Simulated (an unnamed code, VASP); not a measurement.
# H4NF in two plane-wave programs

Aim: how closely do two programs agree when they are given the same cell, functional and k mesh? The cell is taken from a series of runs on this material, whose earlier steps may have relaxed, scaled, displaced or heated it; both programs get it as it stands.

Main program and level: unnamed code; plane waves, with VASP 6.6.1 beside it; PBE with D3(BJ) and PBE with D4.

## 1. The structure

It takes space group P6_3mc (No. 186, hexagonal). Conventional cell: a = 4.436 Å, b = 4.436 Å, c = 7.158 Å, α = 90.00°, β = 90.00°, γ = 120.00°. Nearest to H lie 1 N at 1.02 Å. Nearest to N lie 4 H at 1.02 Å. Nearest to F lie 4 H at 1.65 to 1.70 Å. Farther neighbours and most contacts between anions are not listed.

As a file:

```
H N F
1.0
     4.43600    0.00000    0.00000
    -2.21800    3.84169    0.00000
     0.00000    0.00000    7.15800
H N F
8 2 2
Direct
  0.33333 0.66667 0.23080
  0.66667 0.33333 0.73080
  0.45830 0.54170 0.42140
  0.91660 0.45830 0.92140
  0.45830 0.91660 0.42140
  0.54170 0.45830 0.92140
  0.08340 0.54170 0.42140
  0.54170 0.08340 0.92140
  0.33333 0.66667 0.37350
  0.66667 0.33333 0.87350
  0.33333 0.66667 0.00000
  0.66667 0.33333 0.50000
```

## 2. VASP: relaxation of cell and atoms, PBE with D3(BJ)

The relaxed volume is the usual yardstick between codes: in a stiff, nearly cubic crystal its relative difference is about their pressure difference at one cell divided by the bulk modulus.

Lines of VASP's logs that name or quote its potential files are left out.

The input, INCAR:

```
SYSTEM = H4NF
PREC = Accurate
ENCUT = 600
EDIFF = 1E-07
NELM = 120
ISMEAR = 0
SIGMA = 0.02
LREAL = .FALSE.
ALGO = Normal
GGA = PE
IVDW = 12
NBANDS = 28
LORBIT = 11
LWAVE = .FALSE.
LCHARG = .FALSE.
ISIF = 3
IBRION = 2
NSW = 80
EDIFFG = -0.005
LASPH = .TRUE.
GGA_COMPAT = .FALSE.
NELMIN = 4
EFERMI = MIDGAP
KPAR = 2
```

The input, POSCAR:

```
H4NF
1.0
    4.4360000000      0.0000000000      0.0000000000
   -2.2180000000      3.8416890000      0.0000000000
    0.0000000000      0.0000000000      7.1580000000
H N F
8 2 2
Direct
    0.3333333334      0.6666666668      0.2307999441
    0.6666666668      0.3333333334      0.7307999441
    0.4582999761      0.5417000241      0.4213999721
    0.9165999522      0.4582999761      0.9213999721
    0.4582999761      0.9165999522      0.4213999721
    0.5417000241      0.4582999761      0.9213999721
    0.0834000480      0.5417000241      0.4213999721
    0.5417000241      0.0834000480      0.9213999721
    0.3333333334      0.6666666668      0.3735000000
    0.6666666668      0.3333333334      0.8735000000
    0.3333333334      0.6666666668      0.0000000000
    0.6666666668      0.3333333334      0.5000000000
```

The input, KPOINTS:

```
Automatic mesh
0
Gamma
6 6 4
0 0 0
```

PAW data sets: H, N and F (PBE family, release 64).

Started as:

```console
> mpirun -np 2 vasp_std
```

Numbers of over 12 decimals in the logs are rounded to 6 here.

Output:

```text
[banner, memory and clock lines left out]
running    2 mpi-ranks, on    1 nodes
 distrk:  each k-point on    1 cores,    2 groups
 distr:  one band on    1 cores,    1 groups

 POSCAR found type information on POSCAR H N F
 POSCAR found :  3 types and      12 ions
 LDA part: xc-table for (Slater+PW92), standard interpolation
 POSCAR, INCAR and KPOINTS ok, starting setup
 FFT: planning ... GRIDC
 FFT: planning ... GRID_SOFT
 FFT: planning ... GRID
 WAVECAR not read
 entering main loop
       N       E                     dE             d eps       ncg     rms          rms(c)
DAV:   1     0.187717538095E+03    0.18772E+03   -0.16076E+04  1176   0.111E+03
DAV:   2    -0.463340285666E+02   -0.23405E+03   -0.22021E+03  1540   0.257E+02
DAV:   3    -0.639294313279E+02   -0.17595E+02   -0.17513E+02  1552   0.726E+01
DAV:   4    -0.641227596468E+02   -0.19333E+00   -0.19314E+00  1516   0.909E+00
DAV:   5    -0.641248799930E+02   -0.21203E-02   -0.21198E-02  1548   0.908E-01    0.140E+01
DAV:   6    -0.589183886706E+02    0.52065E+01   -0.11151E+01  1624   0.208E+01    0.609E+00
DAV:   7    -0.586161803971E+02    0.30221E+00   -0.14498E+00  1568   0.615E+00    0.399E+00
DAV:   8    -0.585035281868E+02    0.11265E+00   -0.93673E-02  1560   0.219E+00    0.111E+00
DAV:   9    -0.584945658885E+02    0.89623E-02   -0.23699E-02  1588   0.102E+00    0.295E-01
DAV:  10    -0.584964702903E+02   -0.19044E-02   -0.49798E-03  1340   0.406E-01    0.115E-01
DAV:  11    -0.584969522288E+02   -0.48194E-03   -0.10240E-03  1308   0.272E-01    0.514E-02
DAV:  12    -0.584969310609E+02    0.21168E-04   -0.74316E-05  1648   0.707E-02    0.165E-02
DAV:  13    -0.584969300502E+02    0.10107E-05   -0.28606E-05  1332   0.393E-02    0.992E-03
DAV:  14    -0.584969273868E+02    0.26634E-05   -0.49464E-06  1340   0.196E-02    0.312E-03
DAV:  15    -0.584969272612E+02    0.12566E-06   -0.16300E-06  1628   0.678E-03    0.148E-03
DAV:  16    -0.584969272354E+02    0.25827E-07   -0.14360E-07  1192   0.254E-03
   1 F= -.58906747E+02 E0= -.58906747E+02  d E =-.589067E+02
[... from here on, the cycles between the ionic steps are left out ...]
   2 F= -.58867951E+02 E0= -.58867951E+02  d E =0.387957E-01
   3 F= -.59040658E+02 E0= -.59040658E+02  d E =-.133912E+00
  10 F= -.59048138E+02 E0= -.59048138E+02  d E =-.467871E-02
  11 F= -.59048137E+02 E0= -.59048137E+02  d E =-.467808E-02
  12 F= -.59048170E+02 E0= -.59048170E+02  d E =-.328126E-04
  13 F= -.59048180E+02 E0= -.59048180E+02  d E =-.433974E-04
  14 F= -.59048188E+02 E0= -.59048188E+02  d E =-.773038E-05
  15 F= -.59048205E+02 E0= -.59048205E+02  d E =-.249135E-04
  16 F= -.59048212E+02 E0= -.59048212E+02  d E =-.315320E-04
  17 F= -.59048214E+02 E0= -.59048214E+02  d E =-.331761E-04
  18 F= -.59048222E+02 E0= -.59048222E+02  d E =-.831596E-05
  19 F= -.59048224E+02 E0= -.59048224E+02  d E =-.102785E-04
  20 F= -.59048233E+02 E0= -.59048233E+02  d E =-.944343E-05
  21 F= -.59048243E+02 E0= -.59048243E+02  d E =-.194467E-04
 curvature:  -1.87 expect dE=-0.155E-04 dE for cont linesearch -0.322E-07
 trial: gam= 0.36737 g(F)=  0.416E-05 g(S)=  0.413E-05 ort = 0.105E-05 (trialstep = 0.639E+00)
 search vector abs. value=  0.178E-04
 bond charge predicted
       N       E                     dE             d eps       ncg     rms          rms(c)
DAV:   1    -0.586348459375E+02    0.46828E-04   -0.12674E-03  1224   0.225E-01    0.137E-02
DAV:   2    -0.586348450736E+02    0.86387E-06   -0.28055E-05  1616   0.354E-02    0.371E-03
DAV:   3    -0.586348448181E+02    0.25548E-06   -0.72109E-07  1480   0.652E-03    0.185E-03
DAV:   4    -0.586348447730E+02    0.45120E-07   -0.21977E-07  1376   0.346E-03
  22 F= -.59048246E+02 E0= -.59048246E+02  d E =-.249689E-05
 trial-energy change:   -0.000002  1 .order   -0.000003   -0.000006    0.000000
 step:   0.6001(harm=  0.6001)  dis= 0.00021  next Energy=   -59.048246 (dE=-0.260E-05)
 reached required accuracy - stopping structural energy minimisation
```

From OUTCAR (step 2):

```text
ion  position               nearest neighbor table
   1  0.333  0.667  0.231-   9 1.02
   2  0.667  0.333  0.731-  10 1.02
   3  0.458  0.542  0.421-   9 1.02
   4  0.917  0.458  0.921-  10 1.02
   5  0.458  0.917  0.421-   9 1.02
   6  0.542  0.458  0.921-  10 1.02
   7  0.083  0.542  0.421-   9 1.02
   8  0.542  0.083  0.921-  10 1.02
   9  0.333  0.667  0.373-   3 1.02   7 1.02   5 1.02   1 1.02
  10  0.667  0.333  0.873-   6 1.02   4 1.02   8 1.02   2 1.02
  11  0.333  0.667  0.000-
  12  0.667  0.333  0.500-

  LATTYP: Found a hexagonal cell.
 ALAT       =     4.4360000000
 C/A-ratio  =     1.6136158702

 Subroutine GETGRP returns: Found 12 space group operations
 (whereof  6 operations were pure point group operations)

The static configuration has the point symmetry C_3v.
 The point group associated with its full space group is C_6v.

 Found     21 irreducible k-points:

   k-points           NKPTS =     21   k-points in BZ     NKDIM =     21   number of bands    NBANDS=     28

   dimension x,y,z NGX =    36 NGY =   36 NGZ =   60
   dimension x,y,z NGXF=    72 NGYF=   72 NGZF=  120

   ENCUT  =  600.0 eV  44.10 Ry    6.64 a.u.   8.86  8.86 14.30*2*pi/ulx,y,z

   NELECT =      32.0000    total number of electrons

 k-points in reciprocal lattice and weights: Automatic mesh
   0.00000000  0.00000000  0.00000000       0.007
   0.16666667 -0.00000000  0.00000000       0.042
   0.33333333 -0.00000000  0.00000000       0.042
   0.50000000 -0.00000000  0.00000000       0.021
   0.16666667  0.16666667  0.00000000       0.042
   0.33333333  0.16666667  0.00000000       0.083
   0.33333333  0.33333333  0.00000000       0.014
   0.00000000  0.00000000  0.25000000       0.014
   0.16666667 -0.00000000  0.25000000       0.083
[...]
0.33333333  0.16666667  0.50000000       0.083
   0.33333333  0.33333333  0.50000000       0.014

 Edisp (eV)   -0.41335

 average (electrostatic) potential at core
       1 -40.0827       2 -40.0827       3 -40.0849       4 -40.0849       5 -40.0849
       6 -40.0849       7 -40.0849       8 -40.0849       9 -70.9754      10 -70.9754
      11 -79.7475      12 -79.7475

 E-fermi :  -1.1941

 k-point     1 :       0.0000    0.0000    0.0000
  band No.  band energies     occupation
    ...
     12      -4.6619      2.00000
     13      -4.6619      2.00000
     14      -4.6439      2.00000
     15      -4.4637      2.00000
     16      -4.4637      2.00000
     17       1.8144      0.00000
     18       4.5073      0.00000
     19       5.1918      0.00000
     20       8.3120      0.00000
     21       8.3786      0.00000
    ...

 k-point     2 :       0.1667   -0.0000    0.0000
  band No.  band energies     occupation
    ...
     12      -4.7307      2.00000
     13      -4.6116      2.00000
     14      -4.6007      2.00000
     15      -4.4127      2.00000
     16      -4.3590      2.00000
     17       2.2421      0.00000
     18       4.6494      0.00000
     19       5.4436      0.00000
     20       7.1090      0.00000
     21       7.9313      0.00000
    ...

 k-point     3 :       0.3333   -0.0000    0.0000
  band No.  band energies     occupation
    ...
     12      -4.8268      2.00000
     13      -4.5141      2.00000
     14      -4.5086      2.00000
     15      -4.3125      2.00000
     16      -4.2581      2.00000
     17       3.2802      0.00000
     18       4.9230      0.00000
     19       5.7555      0.00000
     20       6.2841      0.00000
     21       6.7273      0.00000
    ...

 Edisp (eV)   -0.41340

  Total      -0.00546    -0.00546    -0.01877     0.00000     0.00000     0.00000
  in kB      -0.07223    -0.07223    -0.24823     0.00000     0.00000     0.00000
  external pressure =       -0.13 kB  Pullay stress =        0.00 kB

  energy-cutoff  :      600.00
  volume of cell :      121.15
      direct lattice vectors                 reciprocal lattice vectors
     4.419530686 -0.000000000  0.000000000     0.226268369  0.130636093 -0.000000000
    -2.209765343  3.827426152 -0.000000000     0.000000000  0.261272187 -0.000000000
     0.000000000  0.000000000  7.162250739    -0.000000000 -0.000000000  0.139620915

 POSITION                                       TOTAL-FORCE (eV/Angst)
 -----------------------------------------------------------------------------------
      0.00000      2.55162      1.63013         0.000000     -0.000000      0.001724
      2.20977      1.27581      5.21125         0.000000     -0.000000      0.001724
      0.85830      2.05608      3.02982         0.001837     -0.001061      0.000674
      3.06806      1.77135      6.61094         0.001837      0.001061      0.000674
      0.00000      3.54269      3.02982         0.000000      0.002121      0.000674
      1.35147      1.77135      6.61094        -0.001837      0.001061      0.000674
     -0.85830      2.05608      3.02982        -0.001837     -0.001061      0.000674
      2.20977      0.28473      6.61094         0.000000     -0.002121      0.000674
      0.00000      2.55162      2.68104         0.000000     -0.000000     -0.004105
      2.20977      1.27581      6.26217         0.000000     -0.000000     -0.004105
      0.00000      2.55162      7.14429         0.000000     -0.000000      0.000358
      2.20977      1.27581      3.56317         0.000000     -0.000000      0.000358
 -----------------------------------------------------------------------------------
    total drift:                                0.000000     -0.000001     -0.000410

  FREE ENERGIE OF THE ION-ELECTRON SYSTEM (eV)
  ---------------------------------------------------
  free  energy   TOTEN  =       -59.0482458437 eV

  energy  without entropy=      -59.0482458437  energy(sigma->0) =      -59.04824584

 reached required accuracy - stopping structural energy minimisation

 total charge
# of ion       s       p       d       tot
------------------------------------------
    1        0.581   0.089   0.000   0.670
    2        0.581   0.089   0.000   0.670
    3        0.581   0.089   0.000   0.670
    4        0.581   0.089   0.000   0.670
    5        0.581   0.089   0.000   0.670
    6        0.581   0.089   0.000   0.670
    7        0.581   0.089   0.000   0.670
    8        0.581   0.089   0.000   0.670
    9        1.222   2.839   0.000   4.061
   10        1.222   2.839   0.000   4.061
   11        1.733   4.354   0.000   6.087
   12        1.733   4.354   0.000   6.087
--------------------------------------------------
tot         10.558  15.096   0.000  25.653

[... 3 further parts left out ...]
```

CONTCAR:

```
H4NF
   1.00000000000000
     4.4195306859407610   -0.0000000000000000    0.0000000000000000
    -2.2097653429703805    3.8274261521461383   -0.0000000000000000
     0.0000000000000000    0.0000000000000000    7.1622507391385284
  H               N               F
     8     2     2
Direct
     0.3333333333999988    0.6666666667999976    0.2275996332242441
     0.6666666667999976    0.3333333333999988    0.7275996332242440
     0.4628037808890437    0.5371962193003519    0.4230261351988945
     0.9256075617886955    0.4628037808996516    0.9230261351988946
     0.4628037808996516    0.9256075617993031    0.4230261351988945
     0.5371962193109597    0.4628037808996516    0.9230261351988946
     0.0743924384113083    0.5371962193003519    0.4230261351988945
     0.5371962193003519    0.0743924384007005    0.9230261351988946
     0.3333333333999988    0.6666666667999976    0.3743294085208024
     0.6666666667999976    0.3333333333999988    0.8743294085208025
     0.3333333333999988    0.6666666667999976    0.9974924130582626
     0.6666666667999976    0.3333333333999988    0.4974924130582629
```

[end of part 1 of 2]

[Lines on the potential files, build, host, timing and source positions are cut from VASP's logs without a mark.]

[Logs are printed without paths, hosts, clocks, repeated set-up lines and the standing remarks that a program may print on its own settings, such as how far it seeks lower states.]

[Hosts, paths, dates, database ids (printed as entryN), source tags and the programs' standing remarks are cut or masked in the printed files.]

[VASP runs that did not converge can be left out without a line of their own.]
